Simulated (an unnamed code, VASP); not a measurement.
## Cross-check of AlP between VASP and the unnamed code

Wanted: the spread between two codes on one cell, functional and k mesh. The cell is taken from a series of runs on this material, whose earlier steps may have relaxed, scaled, displaced or heated it; both programs get it as it stands.

Calculated with the unnamed code; plane waves, with VASP 6.6.1 beside it; HSE06.

## (1) Starting point

Symmetry: F-43m, No. 216, cubic system. The conventional cell has a = 5.473 Å, b = 5.473 Å, c = 5.473 Å, α = 90.00°, β = 90.00°, γ = 90.00°. Nearest to Al lie 4 P at 2.37 Å. Nearest to P lie 4 Al at 2.37 Å. Farther neighbours are not listed.

## (2) the unnamed code: single point, HSE06

The unnamed code runs on its PAW soft_1 files.

A single point takes one fixed geometry, so differences don't come from the geometry; what else differs is listed under the comparison.

Input file input.yaml:

```yaml
crystal:
  lattice:
    - [0.0, 2.736483713, 2.736483713]
    - [2.736483713, 0.0, 2.736483713]
    - [2.736483713, 2.736483713, 0.0]
  atoms:
    - { symbol: Al, position: [0.0, 0.0, 0.0] }
    - { symbol: P, position: [0.75, 0.75, 0.75] }
kpoints:
  mp_grid: { grid: [4, 4, 4] }
  band_path:
    path:
      - [0.0, 0.0, 0.0]
      - [-0.5, -0.5, 0.0]
      - [-0.375, -0.375, 0.25]
      - [-0.375, 0.0, 0.375]
      - [0.0, 0.0, 0.5]
      - [-0.5, -0.25, 0.25]
    npoints: 1
hamiltonian:
  xc: hse06
  pseudopotentials: { kind: paw, paw: { folder: soft_1 } }
scf:
  occupations: { method: fixed }
  n_extra_bands: 4
output:
  eigenvalues: true
```

The run is started by

```sh
$ dft run input.yaml --threads 3 --pin off --max-ram 92160MiB --backend cuda --events-out ev --progress --plain --runs-dir out --devices 1 --max-vram 13GiB
```

Numbers of over 12 decimals in the logs are rounded to 6 here.

What it wrote:

```text
scf.n_extra_bands = 4 over 4 filled bands (N_el = 8.0): the run solves 8 bands
GPUs: using 1 of 1 available (devices: 1).
Engine: dft, x86_64-unknown-linux-gnu
Pseudopotentials: kind: paw
Pseudopotential: Al, paw, valence charge 3, recommended cutoff 420 eV (normal), soft_1/Al.paw
Pseudopotential: P, paw, valence charge 5, recommended cutoff 420 eV (normal), soft_1/P.paw
Functional definition: HSE06
  parameter a = 0.25
  parameter omega = 0.11/bohr
  exchange = pbe_x - a*pbe_x_sr(omega) + a*exact_x_sr(omega)
  correlation = pbe_c
davidson cushion auto → on  (no smearing: the cushion is to keep the highest requested band from converging to the state above it; pin scf.eigensolver.cushion to override)
device memory: the entry about to start is reckoned to put 0.7 GiB on a device that reports 59.0 GiB free (of which the cap on the GPU budget leaves the run 13.0 GiB)
GPU FFT provider: cuFFT
GPU libraries: cuBLAS 13.8.2, cuFFT 12.4.0, cuSOLVER 12.3.4
Crystal: 2 atoms, lattice volume = 40.983 Å³
Basis set: ecut = 420 eV, 821 PW (Γ)
Bands: 8, of which v1, the nominal top of the filled ones, is band 4 counted from 1 (3 counted from 0)
Symmetry: 24 space group operations
Space group: F-43m (ITA 216), of the structure as read, at distance tolerance 3.4e-5 Å
k-points: 8 of 64 (time reversal used)
Non-local potential: Al, projectors of the file, l = 0: 2, l = 1: 2, l = 2: 1
Non-local potential: P, projectors of the file, l = 0: 2, l = 1: 2, l = 2: 1
PAW form: soft (Blöchl's): semilocal exchange-correlation on the pseudo side does not see the compensation charge
PAW frozen core: Al, regenerated for the run's functional, and the local potential with it (the file was generated under x = pbe(κ = 0.804, μ = 0.219515), c = pbe(β = 0.066725))
PAW frozen core: P, regenerated for the run's functional, and the local potential with it (the file was generated under x = pbe(κ = 0.804, μ = 0.219515), c = pbe(β = 0.066725))
PAW one-centre angular grid: Al, 110 points (default); XC on 64 Gauss nodes
PAW one-centre angular grid: P, 110 points (default); XC on 64 Gauss nodes
Initial density: superposition of atomic densities (chi_scale 0.1, normalization cell, long waves kept (reshape's long-wave potential 0.00 eV rms))
Initial wavefunctions: pseudopotential atomic-orbital guess
GPU buffer pool allocated for 19683 grid points (all kernels)
GPU transforms: local potential and band sums: pruned to the plane-wave sphere, on 25×25×25
Functional: x = pbe(κ = 0.804, μ = 0.219515), c = pbe(β = 0.066725), warm-up for x = pbe(κ = 0.804, μ = 0.219515) + 0.25 (exact − pbe) at short range (hse, ω = 0.207870 Å⁻¹), c = pbe(β = 0.066725); HSE06 as pw.x's `hse` composes it (authors' and Libxc's form: `xc: wpbeh`)
SCF iter   1: F=—  HF=-1294.629189 eV  |F-HF|=—  |Δ(HF+E_count)|=         —  Δρ=4.56e-2  dr2=1.12e0  ethr=1.00e-1  ⟨swp⟩=4.5  Hψ=259  notcnv=0
preconditioner: auto → none  [insulator: Δε(μ)=2.153 eV  Ē_g=10.154 eV  n_scr=8 (ndim 8)  ℏωp=16.4 eV  f_vac=0.000]
iter 2 solved again at ethr=1.35e-3 eV; its pass at ethr=1.40e-2 eV (dr2=1.08e-1 eV) is discarded
SCF iter   2: F=—  HF=-1294.353944 eV  |F-HF|=—  |Δ(HF+E_count)|=   2.75e-1  Δρ=1.92e-2  dr2=1.07e-1  ethr=1.35e-3  ⟨swp⟩=3.4  Hψ=343  notcnv=0  defer=6
SCF iter   3: F=—  HF=-1294.340338 eV  |F-HF|=—  |Δ(HF+E_count)|=   1.36e-2  Δρ=6.21e-3  dr2=1.21e-2  ethr=1.34e-3  ⟨swp⟩=2.0  Hψ=160  notcnv=0
SCF iter   4: F=-1294.339765 eV  HF=-1294.339736 eV  |F-HF|=2.90e-5  |Δ(HF+E_count)|=   6.02e-4  Δρ=4.56e-4  dr2=7.26e-5  ethr=1.51e-4  ⟨swp⟩=2.0  Hψ=160  notcnv=0
SCF 1 stopped early in 4 iterations: F = -1294.339765 eV  dr2 = 7.26e-5
  greatest PAW one-centre occupation: 0.769 electrons in one spin orbital (limit 2), on the P atom at site 1 (counted from 0), in its partial waves of l = 0
device memory: the entry about to start is reckoned to put 1.0 GiB on a device that reports 59.5 GiB free (of which the cap on the GPU budget leaves the run 13.0 GiB)
GPU FFT provider: cuFFT
GPU libraries: cuBLAS 13.8.2, cuFFT 12.4.0, cuSOLVER 12.3.4
Initial density: handed on by an earlier stage of this run
Initial wavefunctions: those handed on with the density
GPU buffer pool allocated for 19683 grid points (all kernels)
GPU transforms: local potential and band sums: pruned to the plane-wave sphere, on 25×25×25
Functional: x = pbe(κ = 0.804, μ = 0.219515) + 0.25 (exact − pbe) at short range (hse, ω = 0.207870 Å⁻¹), c = pbe(β = 0.066725); HSE06 as pw.x's `hse` composes it (authors' and Libxc's form: `xc: wpbeh`)
Exchange kernel: α = 0.2500, screened, ω = 0.2079 Å⁻¹, Wigner–Seitz truncation, v(0) = 1021.8028 eV·Å³, q-mesh 4×4×4, nearest image of the exchange supercell L = 15.48 Å, pair-density grid 15×15×15, without the augmentation charges, whose exchange is taken in its separable form by FFT convolution over the k-point mesh (sized by the pseudopotential files, 24×24×24 at the most), smooth part of the exact exchange by density-matrix convolution in up to 705.9 MiB of GPU memory as planned if the GPU has room (build and FFT work areas not counted)
Frozen-core exchange: fock
SCF iter   1: F=—  HF=-1295.366818 eV  |F-HF|=—  |Δ(HF+E_count)|=         —  Δρ=2.82e-3  dr2=3.03e-3  ethr=9.07e-6  ⟨swp⟩=6.1  Hψ=340  notcnv=0
preconditioner: auto → none  [insulator: Δε(μ)=2.254 eV  Ē_g=11.320 eV  n_scr=8 (ndim 8)  ℏωp=16.4 eV  f_vac=0.000]
SCF iter   2: F=—  HF=-1295.365615 eV  |F-HF|=—  |Δ(HF+E_count)|=   1.20e-3  Δρ=8.05e-4  dr2=4.68e-4  ethr=9.07e-6  ⟨swp⟩=3.0  Hψ=184  notcnv=0
SCF iter   3: F=—  HF=-1295.367436 eV  |F-HF|=—  |Δ(HF+E_count)|=   1.82e-3  Δρ=3.36e-4  dr2=3.60e-5  ethr=3.38e-6  ⟨swp⟩=3.1  Hψ=214  notcnv=0
SCF iter   4: F=—  HF=-1295.367426 eV  |F-HF|=—  |Δ(HF+E_count)|=   9.79e-6  Δρ=2.52e-5  dr2=4.56e-6  ethr=3.70e-7  ⟨swp⟩=2.1  Hψ=161  notcnv=0
SCF iter   5: F=-1295.367461 eV  HF=-1295.367462 eV  |F-HF|=8.66e-7  |Δ(HF+E_count)|=   3.55e-5  Δρ=6.91e-5  dr2=1.82e-6  ethr=1.93e-9  ⟨swp⟩=5.0  Hψ=301  notcnv=0
SCF 2 stopped early in 5 iterations: F = -1295.367461 eV  dr2 = 1.82e-6
  greatest PAW one-centre occupation: 0.763 electrons in one spin orbital (limit 2), on the P atom at site 1 (counted from 0), in its partial waves of l = 0
hybrid outer 1: dexx = +2.249e-3 eV, tail = 4.61e-6 eV
GPU FFT provider: cuFFT
GPU libraries: cuBLAS 13.8.2, cuFFT 12.4.0, cuSOLVER 12.3.4
GPU buffer pool allocated for 19683 grid points (all kernels)
GPU transforms: local potential and band sums: pruned to the plane-wave sphere, on 25×25×25
Exchange kernel: α = 0.2500, screened, ω = 0.2079 Å⁻¹, Wigner–Seitz truncation, v(0) = 1021.8028 eV·Å³, q-mesh 4×4×4, nearest image of the exchange supercell L = 15.48 Å, pair-density grid 15×15×15, without the augmentation charges, whose exchange is taken in its separable form by FFT convolution over the k-point mesh (sized by the pseudopotential files, 24×24×24 at the most), smooth part of the exact exchange by density-matrix convolution in up to 705.9 MiB of GPU memory as planned if the GPU has room (build and FFT work areas not counted)
Frozen-core exchange: fock
SCF iter   1: F=—  HF=-1295.367440 eV  |F-HF|=—  |Δ(HF+E_count)|=         —  Δρ=1.09e-5  dr2=4.23e-8  ethr=2.88e-7  ⟨swp⟩=2.1  Hψ=161  notcnv=0
preconditioner: auto → none  [insulator: Δε(μ)=2.288 eV  Ē_g=11.329 eV  n_scr=8 (ndim 8)  ℏωp=16.4 eV  f_vac=0.000]
iter 2 solved again at ethr=1.69e-11 eV; its pass at ethr=5.15e-10 eV (dr2=1.35e-9 eV) is discarded
SCF iter   2: F=-1295.367440 eV  HF=-1295.367440 eV  |F-HF|=8.39e-10  |Δ(HF+E_count)|=   9.63e-9  Δρ=3.48e-6  dr2=2.93e-9  ethr=1.69e-11  ⟨swp⟩=2.8  Hψ=404  notcnv=0
SCF 3 converged in 2 iterations: F = -1295.367440 eV  dr2 = 2.93e-9
hybrid outer 2: dexx = +1.023e-8 eV, tail = 6.10e-9 eV, Δε = 8.00e-4 eV (about 7.56e-5 eV left of the loop's levels)
device memory: the entry about to start is reckoned to put 0.3 GiB on a device that reports 58.1 GiB free (of which the cap on the GPU budget leaves the run 13.0 GiB)
NSCF: frozen V_eff on 6 k-points
hybrid SCF converged: 2 outer / 7 inner (+4 warm-up), last move |dexx| = 1.02e-8 eV, tail = 6.10e-9 eV
Stability not checked: this state was not tested for a lower state beside it, because the functional holds exact exchange (a hybrid, or Hartree-Fock), whose exchange loop this test does not read (fock_operator; see scf.lower_state_search)
Free energy (F): -1295.367440 eV
Frozen-core exchange: fock
Harris-Foulkes:  -1295.367440 eV  (|F-HF|=8.39e-10)
Internal energy: -1295.367440 eV  (E = F + TS)
E sigma→0 (E₀):  -1295.367440 eV
Fermi energy:    4.506521 eV
--- Per-component energies (eV) ---
  E_band       = -2.761695
  E_kinetic    = 92.700089
  E_local      = -78.816561  (includes V_loc(G=0)·N_el)
  E_nonlocal   = 41.557248
  E_hartree    = 25.541705
  E_xc         = -90.387500
  E_vxc        = -74.105061  (∫ρ·V_xc dr)
  E_exx        = -11.888417  (= α·E_x^exact, valence–valence)
  E_paw        = -1037.233565  (= ΣΔE_a)
  E_vpaw       = -11.404039  (= ΣTr[D̂ρ^β])
  E_aug_tail   = -0.000002  (compensation charges beyond the density's cutoff)
  E_ewald      = -236.719938
  E_core_change = -0.120500  (= ΣΔE_core)
  E_smearing   = -0.000000  (= −TS)
  E_closure    = 0.000000  (closes the sum)
  Σ components = -1295.367440   (vs F -1295.367440, Δ=-2.27e-13)
--- Band table (eV; the first three rows and the last of 8) ---
  k-point 0: bands = ["-8.1814", "4.5065", "4.5065", "4.5065", "8.7184", "10.0052", "10.0052", "10.0052"]
  k-point 1: bands = ["-7.4601", "1.0831", "4.0315", "4.0315", "8.7125", "10.6240", "10.6240", "12.4960"]
  k-point 2: bands = ["-6.3384", "-1.5347", "3.6747", "3.6747", "8.1659", "10.2535", "10.2535", "13.7839"]
  k-point 7: bands = ["-5.5559", "-0.8651", "1.0840", "1.5003", "9.6540", "11.5227", "11.5834", "11.9234"]
```

Run time: 17 s. Hardware: 1 × NVIDIA H100 80GB HBM3 (shared by up to 6 runs) with 3 threads of AMD EPYC 7R13 (Zen 3), shared host; peak memory 0.98 GiB.

## (3) VASP: single point, HSE06

The same cell, functional and mesh now go to VASP, with its own data sets.

Lines of VASP's logs that name or quote its potential files are left out.

The run reads the wave functions of an earlier VASP run, which isn't shown here.

Input file INCAR:

```
SYSTEM = AlP
PREC = Accurate
ENCUT = 400
EDIFF = 1E-06
NELM = 100
ISMEAR = 0
SIGMA = 0.01
LREAL = .FALSE.
ALGO = Normal
LHFCALC = .TRUE.
AEXX = 0.25
GGA = PE
HFSCREEN = 0.208
LASPH = .TRUE.
NBANDS = 10
PRECFOCK = Fast
LORBIT = 11
LWAVE = .FALSE.
LCHARG = .FALSE.
KPAR = 4
ISIF = 2
```

Input file POSCAR:

```
AlP
1.0
    0.0000000000      2.7364837130      2.7364837130
    2.7364837130      0.0000000000      2.7364837130
    2.7364837130      2.7364837130      0.0000000000
Al P
1 1
Direct
    0.0000000000      0.0000000000      0.0000000000
    0.7500000000      0.7500000000      0.7500000000
```

Input file KPOINTS:

```
Automatic mesh
0
Gamma
4 4 4
0 0 0
```

Potentials, in the order of the species: Al and P (PBE family, release 64).

The run is started by

```sh
$ mpirun -np 4 vasp_std
```

What it wrote:

```text
[banner, memory and clock lines left out]
running    4 mpi-ranks, on    1 nodes
 distrk:  each k-point on    1 cores,    4 groups
 distr:  one band on    1 cores,    1 groups

 POSCAR found type information on POSCAR AlP
 POSCAR found :  2 types and       2 ions
 LDA part: xc-table for (Slater+PW92), standard interpolation
 found WAVECAR, reading the header
 POSCAR, INCAR and KPOINTS ok, starting setup
 FFT: planning ... GRIDC
 FFT: planning ... GRID_SOFT
 FFT: planning ... GRID
 reading WAVECAR
 the WAVECAR file was read successfully
 initial charge from wavefunction
 entering main loop
       N       E                     dE             d eps       ncg     rms          rms(c)
DAV:   1    -0.119179216444E+02   -0.11918E+02   -0.51691E-01   208   0.373E+00    0.877E+00
DAV:   2    -0.119203367837E+02   -0.24151E-02   -0.57656E-03   196   0.518E-01    0.567E+00
DAV:   3    -0.119197908674E+02    0.54592E-03   -0.23136E-04   206   0.101E-01    0.341E+00
DAV:   4    -0.119195839588E+02    0.20691E-03   -0.47055E-05   192   0.410E-02    0.199E+00
DAV:   5    -0.119195115690E+02    0.72390E-04   -0.17538E-05   192   0.242E-02    0.114E+00
DAV:   6    -0.119194868852E+02    0.24684E-04   -0.59428E-06   192   0.144E-02    0.652E-01
DAV:   7    -0.119194784810E+02    0.84043E-05   -0.19357E-06   180   0.837E-03    0.373E-01
DAV:   8    -0.119194757167E+02    0.27643E-05   -0.59903E-07   116   0.508E-03    0.218E-01
DAV:   9    -0.119194748291E+02    0.88764E-06   -0.37226E-07    94   0.412E-03
   1 F= -.11919475E+02 E0= -.11919475E+02  d E =-.121857E-57
```

Hardware: 4 MPI ranks of AMD EPYC 7R43 (Zen 3), shared host.

OUTCAR, selected parts (step 3):

```text
ion  position               nearest neighbor table
   1  0.000  0.000  0.000-   2 2.37   2 2.37   2 2.37   2 2.37
   2  0.750  0.750  0.750-   1 2.37   1 2.37   1 2.37   1 2.37

  LATTYP: Found a face centered cubic cell.
 ALAT       =     5.4729674260

 Subroutine GETGRP returns: Found 24 space group operations
 (whereof 24 operations were pure point group operations)

The static configuration has the point symmetry T_d .

 Found      8 irreducible k-points:

   k-points           NKPTS =      8   k-points in BZ     NKDIM =     64   number of bands    NBANDS=     10

   dimension x,y,z NGX =    28 NGY =   28 NGZ =   28
   dimension x,y,z NGXF=    56 NGYF=   56 NGZF=   56

   ENCUT  =  400.0 eV  29.40 Ry    5.42 a.u.   6.31  6.31  6.31*2*pi/ulx,y,z

   NELECT =       8.0000    total number of electrons

 k-points in reciprocal lattice and weights: Automatic mesh
   0.00000000  0.00000000  0.00000000       0.016
   0.25000000  0.00000000  0.00000000       0.125
   0.50000000  0.00000000  0.00000000       0.062
   0.25000000  0.25000000  0.00000000       0.094
   0.50000000  0.25000000  0.00000000       0.375
  -0.25000000  0.25000000  0.00000000       0.188
   0.50000000  0.50000000  0.00000000       0.047
  -0.25000000  0.50000000  0.25000000       0.094

  exchange ACFDT corr.  =         0.00000000  see jH, gK, PRB 81, 115126

 average (electrostatic) potential at core
       1 -71.2110       2 -79.0447

 E-fermi :   4.1658

 k-point     1 :       0.0000    0.0000    0.0000
  band No.  band energies     occupation
      1      -8.6592      2.00000
      2       4.0540      2.00000
      3       4.0540      2.00000
      4       4.0540      2.00000
      5       8.2434      0.00000
      6       9.5353      0.00000
      7       9.5353      0.00000
      8       9.5353      0.00000
      9      14.0623      0.00000
    ...

 k-point     2 :       0.2500    0.0000    0.0000
  band No.  band energies     occupation
      1      -7.9358      2.00000
      2       0.6175      2.00000
      3       3.5745      2.00000
      4       3.5745      2.00000
      5       8.2396      0.00000
      6      10.1647      0.00000
      7      10.1647      0.00000
      8      12.0349      0.00000
      9      13.4942      0.00000
    ...

 k-point     3 :       0.5000    0.0000    0.0000
  band No.  band energies     occupation
      1      -6.8104      2.00000
      2      -2.0072      2.00000
      3       3.2153      2.00000
      4       3.2153      2.00000
      5       7.6936      0.00000
      6       9.8032      0.00000
      7       9.8032      0.00000
      8      13.3398      0.00000
      9      16.9185      0.00000
    ...

  Total        0.0674570      0.0674570      0.0674570      0.0000000      0.0000000      0.0000000
  in kB        2.6371134      2.6371134      2.6371134      0.0000000      0.0000000      0.0000000
  external PRESSURE =       2.6371134 kB  Pullay stress =       0.0000000 kB

  energy-cutoff  :      400.00
  volume of cell :       40.98
      direct lattice vectors                 reciprocal lattice vectors
     0.000000000  2.736483713  2.736483713    -0.182716235  0.182716235  0.182716235
     2.736483713  0.000000000  2.736483713     0.182716235 -0.182716235  0.182716235
     2.736483713  2.736483713  0.000000000     0.182716235  0.182716235 -0.182716235

 POSITION                                       TOTAL-FORCE (eV/Angst)
 -----------------------------------------------------------------------------------
      0.00000      0.00000      0.00000        -0.000000     -0.000000     -0.000000
      4.10473      4.10473      4.10473         0.000000      0.000000      0.000000
 -----------------------------------------------------------------------------------
    total drift:                                0.000000      0.000001      0.000001

  FREE ENERGIE OF THE ION-ELECTRON SYSTEM (eV)
  ---------------------------------------------------
  free  energy   TOTEN  =       -11.9194748291 eV

  energy  without entropy=      -11.9194748291  energy(sigma->0) =      -11.91947483

 total charge
# of ion       s       p       d       tot
------------------------------------------
    1        0.444   0.401   0.000   0.844
    2        0.999   1.623   0.000   2.622
--------------------------------------------------
tot          1.443   2.023   0.000   3.466

[... 3 further parts left out ...]
```

The k-mesh is coarse for exact exchange; levels may shift by about 0.1 eV on a finer one.

## (4) Differences

Known differences besides the potentials themselves: exact exchange at q = 0 is treated differently, which shows on coarse meshes; VASP keeps PBE cores, the unnamed code makes them for the functional; fixed occupations in the unnamed code, narrow Gaussian smearing in VASP; the cutoff is 420 eV in the unnamed code and 400 eV in VASP; VASP takes a coarser grid for exact exchange (PRECFOCK = Fast). Total energies have different zeros and are not compared.

Both answers:

| quantity | unnamed code | VASP | difference |
| --- | --- | --- | --- |
| gap on the k mesh (eV) | 2.287 | 2.289 | -0.002 |

A gap on the mesh is an upper bound, since the band edges may lie between its points.

## (5) Results

```json
{"difference in gap on the k mesh (single point, HSE06)": "-0.0019 eV"}
```

**Reading.** The difference in gap on the k mesh is -0.0019 eV (single point, HSE06), within the 0.08 eV picked in this series as the mark of a large difference. Such differences can come from data sets, numerical settings and the points named under the comparisons, not from the functional's error against experiment.

[Lines on the potential files, build, host, timing and source positions are cut from VASP's logs without a mark.]

[Logs are printed without paths, hosts, clocks, repeated set-up lines and the standing remarks that a program may print on its own settings, such as how far it seeks lower states.]

[Hosts, paths, dates, database ids (printed as entryN), source tags and the programs' standing remarks are cut or masked in the printed files.]

[VASP runs that did not converge can be left out without a line of their own.]
